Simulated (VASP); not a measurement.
# LaGe3Ir (I4mm) in VASP: single point with PBEsol

Aim: the single point of LaGe3Ir with PBEsol.

Everything below comes from runs of VASP 6.6.1. Logs are shortened: lines on timing, memory, paths and dates and some standing lists are left out, and cuts for length are marked.

### Step 1. The cell of the first run

Symmetry: I4mm, No. 107, tetragonal system. Conventional cell: a = 4.415 Å, b = 4.415 Å, c = 10.035 Å, α = 90.00°, β = 90.00°, γ = 90.00°. Within 4.5 Å of La (site symmetry 4mm) lie 13 Ge at 3.22 to 4.22 Å and 5 Ir at 3.42 to 3.51 Å and 4 La at 4.42 Å. Within 3.3 Å of Ge (site symmetry 2mm) lie 2 Ir at 2.45 Å and 6 Ge at 2.71 to 3.12 Å and 2 La at 3.24 Å. Ge (site symmetry 4mm) has 1 Ir at 2.39 Å and 4 Ge at 2.71 Å and 4 La at 3.22 Å within 3.3 Å. Within 3.2 Å of Ir (site symmetry 4mm) lie 5 Ge at 2.39 to 2.45 Å.

### Step 2. Single point, PBEsol

Contents of INCAR:

```
SYSTEM = LaGe3Ir
PREC = Accurate ; ENCUT = 520
EDIFF = 1E-7 ; ISMEAR = 0
SIGMA = 0.3 ; LREAL = .False.
LASPH = .True. ; NELM = 100
ALGO = Normal ; ISIF = 2
LWAVE = .False. ; LCHARG = .False.
GGA = PS ; NBANDS = 39
```

Contents of KPOINTS:

```
regular mesh
0
Gamma
  12 12 12
  0 0 0
```

Contents of POSCAR:

```
LaGe3Ir
1.0
   -2.2077311412      2.2077311412      5.0174648906
    2.2077311412     -2.2077311412      5.0174648906
    2.2077311412      2.2077311412     -5.0174648906
La Ge Ir
1 3 1
Direct
    0.5793804469      0.5793804469      0.0000000000
    0.3429425226      0.8429425226      0.5000000000
    0.8429425226      0.3429425226      0.5000000000
   -0.0003835795     -0.0003835795      0.0000000000
    0.2381555774      0.2381555774      0.0000000000
```

Potentials or basis: VASP PAW PBE potentials, release 64 (La, Ge_d, Ir).

Run with:

```console
$ cat potpaw_PBE.64/La/POTCAR potpaw_PBE.64/Ge_d/POTCAR potpaw_PBE.64/Ir/POTCAR > POTCAR
$ mpirun -np 1 vasp_std > vasp.out
```

OUTCAR:

```text
SYSTEM = LaGe3Ir
   PREC = Accurate
   ENCUT = 520
   EDIFF = 1E-7
   ISMEAR = 0
   LREAL = .False.
   LASPH = .True.
   NELM = 100
   ISIF = 2
   GGA = PS

 ion  position               nearest neighbor table
   1  0.579  0.579  0.000-   4 3.22   4 3.22   4 3.22   4 3.22   2 3.24   3 3.24   3 3.24   2 3.24
                             5 3.42   5 3.51   5 3.51   5 3.51   5 3.51
   2  0.343  0.843  0.500-   5 2.45   5 2.45   4 2.71   4 2.71   1 3.24   1 3.24
   3  0.843  0.343  0.500-   5 2.45   5 2.45   4 2.71   4 2.71   1 3.24   1 3.24
   4  1.000  1.000  0.000-   5 2.39   3 2.71   2 2.71   3 2.71   2 2.71   1 3.22   1 3.22   1 3.22
                             1 3.22
   5  0.238  0.238  0.000-   4 2.39   2 2.45   3 2.45   2 2.45   3 2.45   1 3.42   1 3.51   1 3.51
                             1 3.51   1 3.51

  LATTYP: Found a body centered tetragonal cell.
 ALAT       =     4.4154622824
 C/A-ratio  =     2.2726793118

  Lattice vectors:

 A1 = (  -2.2077311412,   2.2077311412,   5.0174648906)
 A2 = (   2.2077311412,  -2.2077311412,   5.0174648906)
 A3 = (   2.2077311412,   2.2077311412,  -5.0174648906)

Analysis of symmetry for initial positions (statically):
=====================================================================
 Subroutine PRICEL returns:
 Original cell was already a primitive cell.

 Routine SETGRP: Setting up the symmetry group for a
 body centered tetragonal supercell.

 Subroutine GETGRP returns: Found  8 space group operations
 (whereof  8 operations were pure point group operations)
 out of a pool of 16 trial point group operations.

The static configuration has the point symmetry C_4v.

Analysis of symmetry for dynamics (positions and initial velocities):
=====================================================================
 Subroutine PRICEL returns:
 Original cell was already a primitive cell.

 Routine SETGRP: Setting up the symmetry group for a
 body centered tetragonal supercell.

 Subroutine GETGRP returns: Found  8 space group operations
 (whereof  8 operations were pure point group operations)
 out of a pool of 16 trial point group operations.

The dynamic configuration has the point symmetry C_4v.

 Subroutine INISYM returns: Found  8 space group operations
 (whereof  8 operations are pure point group operations),
 and found     1 'primitive' translations

----------------------------------------------------------------------------------------

                                     Primitive cell

  volume of cell :      97.8220

  direct lattice vectors                    reciprocal lattice vectors
    -2.207731141  2.207731141  5.017464891     0.000000000  0.226476852  0.099651918
     2.207731141 -2.207731141  5.017464891     0.226476852  0.000000000  0.099651918
     2.207731141  2.207731141 -5.017464891     0.226476852  0.226476852  0.000000000

  length of vectors
     5.909577609  5.909577609  5.909577609     0.247431343  0.247431343  0.320286636

  position of ions in fractional coordinates (direct lattice)
     0.579380447  0.579380447  0.000000000
     0.342942523  0.842942523  0.500000000
     0.842942523  0.342942523  0.500000000
     0.999616420  0.999616420  0.000000000
     0.238155577  0.238155577  0.000000000

  ion indices of the primitive-cell ions
   primitive index   ion index
                 1           1
                 2           2
                 3           3
                 4           4
                 5           5

----------------------------------------------------------------------------------------

 KPOINTS: regular mesh

Automatic generation of k-mesh.
 Grid dimensions read from file:
 generate k-points for:   12   12   12

 Generating k-lattice:

  Cartesian coordinates                     Fractional coordinates (reciprocal lattice)
     0.000000000  0.018873071  0.008304327     0.083333333  0.000000000 -0.000000000
     0.018873071  0.000000000  0.008304327     0.000000000  0.083333333 -0.000000000
     0.018873071  0.018873071  0.000000000     0.000000000  0.000000000  0.083333333

  Length of vectors
     0.020619279  0.020619279  0.026690553

  Shift w.r.t. Gamma in fractional coordinates (k-lattice)
     0.000000000  0.000000000  0.000000000

 Subroutine IBZKPT returns following result:
 ===========================================

 Found    163 irreducible k-points:

 Following reciprocal coordinates:
            Coordinates               Weight
  0.000000  0.000000  0.000000      1.000000
  0.083333 -0.000000  0.000000      8.000000
  0.166667  0.000000  0.000000      8.000000
  0.250000 -0.000000  0.000000      8.000000
  0.333333 -0.000000  0.000000      8.000000
  0.416667  0.000000  0.000000      8.000000
[... 16 lines left out ...]
  0.500000  0.166667  0.000000     16.000000
 -0.416667  0.166667 -0.000000     16.000000
 [... further k-points ...]
   k-points           NKPTS =    163   k-points in BZ     NKDIM =    163   number of bands    NBANDS=     39
   number of dos      NEDOS =    301   number of ions     NIONS =      5
   total plane-waves  NPLWV = 110592
   dimension x,y,z NGX =    48 NGY =   48 NGZ =   48
   dimension x,y,z NGXF=    96 NGYF=   96 NGZF=   96
   ions per type =               1   3   1
   NGX,Y,Z   is equivalent  to a cutoff of  13.50, 13.50, 13.50 a.u.
   NGXF,Y,Z  is equivalent  to a cutoff of  27.01, 27.01, 27.01 a.u.
 SYSTEM =  LaGe3Ir
   PREC   = accura    normal or accurate (medium, high low for compatibility)
   ISTART =      0    job   : 0-new  1-cont  2-samecut
   ICHARG =      2    charge: 1-file 2-atom 10-const
   ISPIN  =      1    spin polarized calculation?
   LNONCOLLINEAR =      F non collinear calculations
   LSORBIT =      F    spin-orbit coupling
   LASPH  =      T    aspherical Exc in radial PAW
   ENCUT  =  520.0 eV  38.22 Ry    6.18 a.u.  10.99 10.99 10.99*2*pi/ulx,y,z
   NELM   =    100;   NELMIN=  2; NELMDL= -5     # of ELM steps
   EDIFF  = 0.1E-06   stopping-criterion for ELM
   LREAL  =      F    real-space projection
   EDIFFG = 0.1E-05   stopping-criterion for IOM
   NSW    =      0    number of steps for IOM
   IBRION =     -1    ionic relax: 0-MD 1-quasi-New 2-CG
   NFREE  =      0    steps in history (QN), initial steepest desc. (CG)
   ISIF   =      2    stress and relaxation
   ISYM   =      2    0-nonsym 1-usesym 2-fastsym
   POTIM  = 0.5000    time-step for ionic-motion
   TEBEG  =    0.0;   TEEND  =   0.0 temperature during run
   PSTRESS=    0.0 pullay stress
   NELECT =      62.0000    total number of electrons
   NUPDOWN=      -1.0000    fix difference up-down
   EMIN   =  10.00;   EMAX   =-10.00  energy-range for DOS
   EFERMI =   0.00;   METHOD = LEGACY
   ISMEAR =     0;   SIGMA  =   0.30  broadening in eV -4-tet -1-fermi 0-gaus
   EFERMI_NEDOS =   21; number of points for ismear=-14 and -15
   IALGO  =     38    algorithm
   IMIX   =      4    mixing-type and parameters
     AMIX     =   0.40;   BMIX     =  1.00
     AMIX_MAG =   1.60;   BMIX_MAG =  1.00
  volume/ion in A,a.u.               =      19.56       132.03
  Fermi-wavevector in a.u.,A,eV,Ry     =   1.406241  2.657411 26.905717  1.977514
  Thomas-Fermi vector in A             =   2.528621
   LORBIT       =      0    0 simple, 1 ext, 2 COOP (PROOUT), +10 PAW based schemes
   GGA     = PS    functional components
   LHFCALC =     F    Hartree Fock is set to
   AEXX    =    0.0000 exact exchange contribution
   IVDW    =     0    specifies the selected vdW correction
   LEPSILON=     F    determine dielectric tensor
   LRPA    =     F    only Hartree local field effects (RPA)
 non-spin polarized calculation
 Gauss-broadening in eV      SIGMA  =   0.30
  energy-cutoff  :      520.00
  volume of cell :       97.82
 maximum number of plane-waves:      2671
 NGX is ok and might be reduce to    48
   NGX = 21   NGY = 21   NGZ = 21

 number of electron      61.9999998 magnetization

 Free energy of the ion-electron system (eV)
  ---------------------------------------------------
  ext. energy  EPLUGINS =         0.00000000
  ---------------------------------------------------
  free energy    TOTEN  =       -33.86920118 eV

  energy without entropy =      -33.79843104  energy(sigma->0) =      -33.83381611

 E-fermi :   8.4199     XC(G=0): -11.6401

 val. band max:        8.4093264322   @ k =  -0.1667  -0.3333   0.1667
 cond. band min:       8.4334178480   @ k =  -0.2500  -0.4167   0.1667
 fundamental gap:      0.0240914158
 Fermi energy:         8.4199375467

 k-point     1 :       0.0000    0.0000    0.0000
  band No.  band energies     occupation
      1     -24.2651      2.00000
      2     -16.2185      2.00000
      3     -16.2026      2.00000
      4     -16.1795      2.00000
      5     -16.1795      2.00000
      6     -16.1753      2.00000
[... 31 lines left out ...]
     38      10.6624      0.00000
     39      10.6955      0.00000

 k-point     2 :       0.0833   -0.0000    0.0000
  band No.  band energies     occupation
      1     -24.2643      2.00000
      2     -16.2180      2.00000
      3     -16.2008      2.00000
      4     -16.1794      2.00000
      5     -16.1792      2.00000
      6     -16.1759      2.00000
[... 31 lines left out ...]
     38      10.6686      0.00000
     39      10.6993      0.00000

 k-point     3 :       0.1667    0.0000    0.0000
  band No.  band energies     occupation
      1     -24.2621      2.00000
      2     -16.2164      2.00000
      3     -16.1955      2.00000
      4     -16.1794      2.00000
      5     -16.1791      2.00000
      6     -16.1769      2.00000
[... 31 lines left out ...]
     38      10.6795      0.00000
     39      10.7204      0.00000

 k-point     4 :       0.2500   -0.0000    0.0000
  band No.  band energies     occupation
      1     -24.2591      2.00000
      2     -16.2137      2.00000
      3     -16.1873      2.00000
      4     -16.1822      2.00000
      5     -16.1783      2.00000
      6     -16.1763      2.00000
[... 31 lines left out ...]
     38      10.6726      0.00000
     39      10.7824      0.00000
[... 754 lines left out ...]
     38      10.6397      0.00000
     39      10.7293      0.00000

 k-point    23 :       0.5000    0.1667    0.0000
  band No.  band energies     occupation
      1     -24.2507      2.00000
      2     -16.2021      2.00000
      3     -16.1985      2.00000
      4     -16.1780      2.00000
      5     -16.1735      2.00000
      6     -16.1482      2.00000
[... 31 lines left out ...]
     38      10.6475      0.00000
     39      10.7194      0.00000

 k-point    24 :      -0.4167    0.1667   -0.0000
  band No.  band energies     occupation
      1     -24.2515      2.00000
      2     -16.2056      2.00000
      3     -16.1949      2.00000
      4     -16.1780      2.00000
      5     -16.1737      2.00000
      6     -16.1595      2.00000
[... 31 lines left out ...]
     38      10.6488      0.00000
     39      10.7414      0.00000

 [... further k-points ...]

------------------------ aborting loop because EDIFF is reached ----------------------------------------

  FORCE on cell =-STRESS in cart. coord.  units (eV):
  Direction    XX          YY          ZZ          XY          YZ          ZX
  --------------------------------------------------------------------------------------
  -------------------------------------------------------------------------------------
  Total        0.0614936      0.0614936      0.0502475      0.0000000     -0.0000000      0.0000000
  in kB        1.0071731      1.0071731      0.8229784      0.0000000     -0.0000000      0.0000000
  external PRESSURE =       0.9457749 kB  Pullay stress =       0.0000000 kB

 VOLUME and BASIS-vectors are now :
 -----------------------------------------------------------------------------
  energy-cutoff  :      520.00
  volume of cell :       97.82
      direct lattice vectors                 reciprocal lattice vectors
    -2.207731141  2.207731141  5.017464891     0.000000000  0.226476852  0.099651918
     2.207731141 -2.207731141  5.017464891     0.226476852  0.000000000  0.099651918
     2.207731141  2.207731141 -5.017464891     0.226476852  0.226476852  0.000000000

 POSITION                                       TOTAL-FORCE (eV/Angst)
 -----------------------------------------------------------------------------------
      0.00000      0.00000      5.81404         0.000000      0.000000      0.002352
      2.20773      0.00000      3.44140         0.000000      0.000000      0.009929
      0.00000      2.20773      3.44140         0.000000      0.000000      0.009929
      0.00000      0.00000     10.03108         0.000000      0.000000     -0.003727
      0.00000      0.00000      2.38987        -0.000000     -0.000000     -0.018482
 -----------------------------------------------------------------------------------
    total drift:                                0.000001      0.000001     -0.000142

  FREE ENERGIE OF THE ION-ELECTRON SYSTEM (eV)
  ---------------------------------------------------
  free  energy   TOTEN  =       -33.8692011765 eV

  energy  without entropy=      -33.7984310414  energy(sigma->0) =      -33.83381611
```

Run time: 14 min. Hardware: 1 thread of Intel Xeon Platinum 8559C (Emerald Rapids), shared host; peak memory 0.81 GiB.

Results:

* Free energy: -33.8692 eV
* Pressure: 0.1 GPa
* Largest force: 0.018 eV/Å
* Band gap on the k mesh: zero (bands 31 and 32 overlap by 1.71 eV)

Forces in eV/Å, atoms in the order of the input:
```
La   0.000  0.000  0.002
Ge   0.000  0.000  0.010
Ge   0.000  0.000  0.010
Ge   0.000  0.000 -0.004
Ir   0.000  0.000 -0.018
```

Caveat: so wide a smearing shifts energies and pressures; the PAW data sets were made with another functional, which shifts forces and pressure a little; spin-orbit coupling is left out, which moves the levels of the heavy elements.

The gap in the log of VASP goes by the Fermi energy; the results here count the filled bands.